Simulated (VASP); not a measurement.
# FeI2 (P-3m1) in VASP: a series of runs, part 2 of 2

VASP 6.6.1. The steps go on from the part before.

**3. Single point, r2SCAN+U, collinear spin, ferromagnetic start**

POSCAR

```
FeI2
1.0
    4.0399994600      0.0000000000      0.0000000000
   -2.0199997300      3.4987421600      0.0000000000
    0.0000000000      0.0000000000      6.7500010000
Fe I
1 2
Direct
    0.0000000000      0.0000000000      0.0000000000
    0.3333333333      0.6666666667      0.2500000000
    0.6666666667      0.3333333333      0.7500000000
```

INCAR.step1

```
SYSTEM = FeI2
PREC     = Accurate       ! precision mode
ENCUT    = 520            ! plane-wave cutoff, eV
ISMEAR   = 0              ! smearing method
SIGMA    = 0.05           ! smearing width, eV
LREAL    = .False.        ! projectors in reciprocal space
LASPH    = .True.         ! aspherical terms in the spheres
NELM     = 150            ! most SCF steps
ISPIN    = 2              ! spin polarisation
MAGMOM   = 2.29 -0.06 -0.06 ! initial moments
LMAXMIX  = 4              ! l up to which the mixer works
LDAU     = .True.         ! DFT+U
LDAUTYPE = 2            
LDAUL    = 2 -1           ! shell
LDAUU    = 2.5 0          ! U, eV
LDAUJ    = 0 0          
NBANDS   = 22             ! bands
GGA      = PE             ! functional
ALGO     = Normal         ! electronic algorithm
EDIFF    = 1E-4           ! SCF threshold, eV
LWAVE    = .True.         ! write WAVECAR
LCHARG   = .False.        ! write CHGCAR
```

INCAR.step2

```
SYSTEM = FeI2
PREC     = Accurate       ! precision mode
ENCUT    = 520            ! plane-wave cutoff, eV
EDIFF    = 1E-6           ! SCF threshold, eV
ISMEAR   = 0              ! smearing method
SIGMA    = 0.05           ! smearing width, eV
LREAL    = .False.        ! projectors in reciprocal space
LASPH    = .True.         ! aspherical terms in the spheres
NELM     = 150            ! most SCF steps
ALGO     = Normal         ! electronic algorithm
ISIF     = 2              ! what is computed and relaxed
LWAVE    = .False.        ! write WAVECAR
LCHARG   = .False.        ! write CHGCAR
ISPIN    = 2              ! spin polarisation
MAGMOM   = 2.29 -0.06 -0.06 ! initial moments
LORBIT   = 11             ! projections on sites
LMAXMIX  = 4              ! l up to which the mixer works
LDAU     = .True.         ! DFT+U
LDAUTYPE = 2            
LDAUL    = 2 -1           ! shell
LDAUU    = 2.5 0          ! U, eV
LDAUJ    = 0 0          
LDAUPRINT= 1            
METAGGA  = R2SCAN         ! meta-GGA
LMIXTAU  = .True.       
NBANDS   = 22             ! bands
ISTART   = 1
```

KPOINTS

```
Automatic mesh
0
Gamma
  5 5 3
  0 0 0
```

Potentials or basis: VASP PAW PBE potentials, release 64 (Fe, I).

The run is started by

```
cat potpaw_PBE.64/Fe/POTCAR potpaw_PBE.64/I/POTCAR > POTCAR
cp INCAR.step1 INCAR
mpirun -np 1 vasp_std > vasp.out
cp INCAR.step2 INCAR
mpirun -np 1 vasp_std > vasp.out
```

OUTCAR:

```text
SYSTEM = FeI2
   PREC = Accurate
   ENCUT = 520
   EDIFF = 1E-6
   ISMEAR = 0
   LREAL = .False.
   LASPH = .True.
   NELM = 150
   ISIF = 2
   ISPIN = 2
   LORBIT = 11
   METAGGA = R2SCAN
   ISTART = 1

 ion  position               nearest neighbor table
   1  0.000  0.000  0.000-   2 2.88   3 2.88   3 2.88   2 2.88   3 2.88   2 2.88
   2  0.333  0.667  0.250-   1 2.88   1 2.88   1 2.88
   3  0.667  0.333  0.750-   1 2.88   1 2.88   1 2.88

  LATTYP: Found a hexagonal cell.
 ALAT       =     4.0399994600
 C/A-ratio  =     1.6707925501

  Lattice vectors:

 A1 = (   4.0399994600,   0.0000000000,   0.0000000000)
 A2 = (  -2.0199997300,   3.4987421600,   0.0000000000)
 A3 = (   0.0000000000,   0.0000000000,   6.7500010000)

Analysis of symmetry for initial positions (statically):
=====================================================================
 Subroutine PRICEL returns:
 Original cell was already a primitive cell.

 Routine SETGRP: Setting up the symmetry group for a
 hexagonal supercell.

 Subroutine GETGRP returns: Found 12 space group operations
 (whereof 12 operations were pure point group operations)
 out of a pool of 24 trial point group operations.

The static configuration has the point symmetry D_3d.

Analysis of symmetry for dynamics (positions and initial velocities):
=====================================================================
 Subroutine PRICEL returns:
 Original cell was already a primitive cell.

 Routine SETGRP: Setting up the symmetry group for a
 hexagonal supercell.

 Subroutine GETGRP returns: Found 12 space group operations
 (whereof 12 operations were pure point group operations)
 out of a pool of 24 trial point group operations.

The dynamic configuration has the point symmetry D_3d.

Analysis of structural, dynamic, and magnetic symmetry:
=====================================================================
 Subroutine PRICEL returns:
 Original cell was already a primitive cell.

 Routine SETGRP: Setting up the symmetry group for a
 hexagonal supercell.

 Subroutine GETGRP returns: Found 12 space group operations
 (whereof 12 operations were pure point group operations)
 out of a pool of 24 trial point group operations.

The overall configuration has the point symmetry D_3d.

 Subroutine INISYM returns: Found 12 space group operations
 (whereof 12 operations are pure point group operations),
 and found     1 'primitive' translations

----------------------------------------------------------------------------------------

                                     Primitive cell

  volume of cell :      95.4107

  direct lattice vectors                    reciprocal lattice vectors
     4.039999460  0.000000000  0.000000000     0.247524786  0.142908502  0.000000000
    -2.019999730  3.498742160  0.000000000     0.000000000  0.285817003  0.000000000
[... 120 lines left out ...]

spin component  1

  0.9617 -0.0000 -0.0000 -0.0100  0.0000
 -0.0000  0.9684  0.0000 -0.0000 -0.0100
 -0.0000  0.0000  0.9483 -0.0000 -0.0000
 -0.0100 -0.0000 -0.0000  0.9684 -0.0000
  0.0000 -0.0100 -0.0000 -0.0000  0.9617

spin component  2

  0.0659  0.0000 -0.0000 -0.0509 -0.0000
  0.0000  0.0697  0.0000 -0.0000 -0.0509
 -0.0000  0.0000  0.9264  0.0000 -0.0000
 -0.0509 -0.0000  0.0000  0.0697 -0.0000
 -0.0000 -0.0509 -0.0000 -0.0000  0.0659

 occupancies and eigenvectors

  o =  0.0169  v =  0.0000  0.0000  0.0000  0.0000  0.0000 -0.0000 -0.6936 -0.0000 -0.0000 -0.7204      0.0000  0.0000  0.0000  0.0000  0.0000  0.0000  0.0000  0.0000  0.0000  0.0000
  o =  0.0169  v =  0.0000  0.0000  0.0000  0.0000  0.0000  0.7204 -0.0000 -0.0000  0.6936 -0.0000      0.0000  0.0000  0.0000  0.0000  0.0000  0.0000  0.0000  0.0000  0.0000  0.0000
  o =  0.1187  v =  0.0000  0.0000  0.0000  0.0000  0.0000  0.0000  0.7204 -0.0000  0.0000 -0.6936      0.0000  0.0000  0.0000  0.0000  0.0000  0.0000  0.0000  0.0000  0.0000  0.0000
  o =  0.1187  v =  0.0000  0.0000  0.0000  0.0000  0.0000  0.6936  0.0000 -0.0000 -0.7204 -0.0000      0.0000  0.0000  0.0000  0.0000  0.0000  0.0000  0.0000  0.0000  0.0000  0.0000
  o =  0.9264  v =  0.0000  0.0000  0.0000  0.0000  0.0000  0.0000  0.0000  1.0000 -0.0000 -0.0000      0.0000  0.0000  0.0000  0.0000  0.0000  0.0000  0.0000  0.0000  0.0000  0.0000
  o =  0.9483  v =  0.0000  0.0000  1.0000  0.0000  0.0000  0.0000  0.0000  0.0000  0.0000  0.0000      0.0000  0.0000  0.0000  0.0000  0.0000  0.0000  0.0000  0.0000  0.0000  0.0000
  o =  0.9544  v =  0.0000 -0.5844  0.0000  0.0000 -0.8115  0.0000  0.0000  0.0000  0.0000  0.0000      0.0000  0.0000  0.0000  0.0000  0.0000  0.0000  0.0000  0.0000  0.0000  0.0000
  o =  0.9544  v =  0.8115  0.0000 -0.0000  0.5844  0.0000  0.0000  0.0000  0.0000  0.0000  0.0000      0.0000  0.0000  0.0000  0.0000  0.0000  0.0000  0.0000  0.0000  0.0000  0.0000
  o =  0.9756  v =  0.0000  0.8115  0.0000 -0.0000 -0.5844  0.0000  0.0000  0.0000  0.0000  0.0000      0.0000  0.0000  0.0000  0.0000  0.0000  0.0000  0.0000  0.0000  0.0000  0.0000
  o =  0.9756  v = -0.5844  0.0000  0.0000  0.8115 -0.0000  0.0000  0.0000  0.0000  0.0000  0.0000      0.0000  0.0000  0.0000  0.0000  0.0000  0.0000  0.0000  0.0000  0.0000  0.0000

 number of electron      22.0000002 magnetization       4.0000001

 Free energy of the ion-electron system (eV)
  ---------------------------------------------------
  ext. energy  EPLUGINS =         0.00000000
  ---------------------------------------------------
  free energy    TOTEN  =       -63.61862398 eV

  energy without entropy =      -63.61862398  energy(sigma->0) =      -63.61862398

 E-fermi :   3.3099     XC(G=0):  -9.2432

 val. band max:        3.0334143452   @ k =   0.0000   0.0000   0.3333
 cond. band min:       5.0705671333   @ k =   0.0000   0.4000   0.3333
 fundamental gap:      2.0371527881
 Fermi energy:         3.3098947780

 spin component 1

 k-point     1 :       0.0000    0.0000    0.0000
  band No.  band energies     occupation
      1     -10.0866      1.00000
      2      -9.2230      1.00000
      3      -2.3435      1.00000
      4      -2.3433      1.00000
      5      -1.7051      1.00000
      6      -1.6256      1.00000
[... 289 lines left out ...]
     21      14.0737      0.00000
     22      15.0017      0.00000
 Fermi energy:         3.3098947780

 spin component 2

 k-point     1 :       0.0000    0.0000    0.0000
  band No.  band energies     occupation
      1      -9.9627      1.00000
      2      -9.1023      1.00000
      3      -1.3219      1.00000
      4       1.7825      1.00000
      5       1.7825      1.00000
      6       2.2884      1.00000
[... 289 lines left out ...]
     21      14.2993      0.00000
     22      15.4275      0.00000

------------------------ aborting loop because EDIFF is reached ----------------------------------------

  FORCE on cell =-STRESS in cart. coord.  units (eV):
  Direction    XX          YY          ZZ          XY          YZ          ZX
  --------------------------------------------------------------------------------------
  -------------------------------------------------------------------------------------
  Total        0.4553332      0.4553332     -0.3740842      0.0000000      0.0000000      0.0000000
  in kB        7.6461498      7.6461498     -6.2817821      0.0000000      0.0000000      0.0000000
  external PRESSURE =       3.0035058 kB  Pullay stress =       0.0000000 kB

 VOLUME and BASIS-vectors are now :
 -----------------------------------------------------------------------------
  energy-cutoff  :      520.00
  volume of cell :       95.41
      direct lattice vectors                 reciprocal lattice vectors
     4.039999460  0.000000000  0.000000000     0.247524786  0.142908502  0.000000000
    -2.019999730  3.498742160  0.000000000     0.000000000  0.285817003  0.000000000
     0.000000000  0.000000000  6.750001000     0.000000000  0.000000000  0.148148126

 POSITION                                       TOTAL-FORCE (eV/Angst)
 -----------------------------------------------------------------------------------
      0.00000      0.00000      0.00000        -0.000000      0.000000      0.000000
     -0.00000      2.33249      1.68750         0.000000      0.000000     -0.416195
      2.02000      1.16625      5.06250        -0.000000     -0.000000      0.416195
 -----------------------------------------------------------------------------------
    total drift:                                0.000000      0.000000     -0.000000

  FREE ENERGIE OF THE ION-ELECTRON SYSTEM (eV)
  ---------------------------------------------------
  free  energy   TOTEN  =       -63.6186239755 eV

  energy  without entropy=      -63.6186239755  energy(sigma->0) =      -63.61862398

 total charge

# of ion       s       p       d       tot
------------------------------------------
    1        0.273   0.258   5.991   6.522
    2        1.510   2.838   0.019   4.368
    3        1.510   2.838   0.019   4.368
--------------------------------------------------
tot          3.293   5.934   6.029  15.257

 magnetization (x)

# of ion       s       p       d       tot
------------------------------------------
    1        0.038   0.021   3.608   3.667
    2        0.008   0.078   0.001   0.087
    3        0.008   0.078   0.001   0.087
--------------------------------------------------
tot          0.053   0.178   3.610   3.841
```

It took 2.1 min on 1 thread of Intel Xeon Platinum 8488C (Sapphire Rapids), shared host; peak memory 0.26 GiB.

What came out:

| Quantity | Value |
| --- | --- |
| Free energy | -63.6186 eV |
| Pressure | 0.3 GPa |
| Largest force | 0.416 eV/Å |
| Band gap on the k mesh | 2.04 eV (least direct gap 2.22 eV) |
| Net moment | 4.00 μB per cell |
| Site moments | Fe +3.67; I +0.09 μB |
| Valence electrons inside the program's atomic spheres | Fe 6.52; I 4.37 |

Forces in eV/Å, atoms in the order of the input:
```
Fe   0.000  0.000  0.000
I    0.000  0.000 -0.416
I    0.000  0.000  0.416
```

Levels at points of the mesh, in eV from the valence-band top:
Spin up:
```csv
k point,band 9,band 10,band 11,band 12,band 13,band 14,band 15,band 16,band 17,band 18
"(0.00, 0.00, 0.00)",-0.40,-0.33,-0.33,-0.13,-0.13,3.99,5.31,7.08,7.08,8.72
```
Spin down:
```
           k point  band 6  band 7  band 8  band 9  band 10  band 11  band 12  band 13
(0.00, 0.00, 0.00)   -0.74   -0.29   -0.19   -0.19     2.40     2.40     3.28     3.28
```

Eigenvalues of the final occupation matrices:
```tsv
site	spin	trace	eigenvalues
site 1 d	1	4.81	0.95 0.95 0.95 0.98 0.98
site 1 d	2	1.20	0.02 0.02 0.12 0.12 0.93
```

Caveat: the PAW data sets were made with another functional, which shifts forces and pressure a little; spin-orbit coupling is left out, which moves the levels of the heavy elements. A k mesh can miss the band edges.
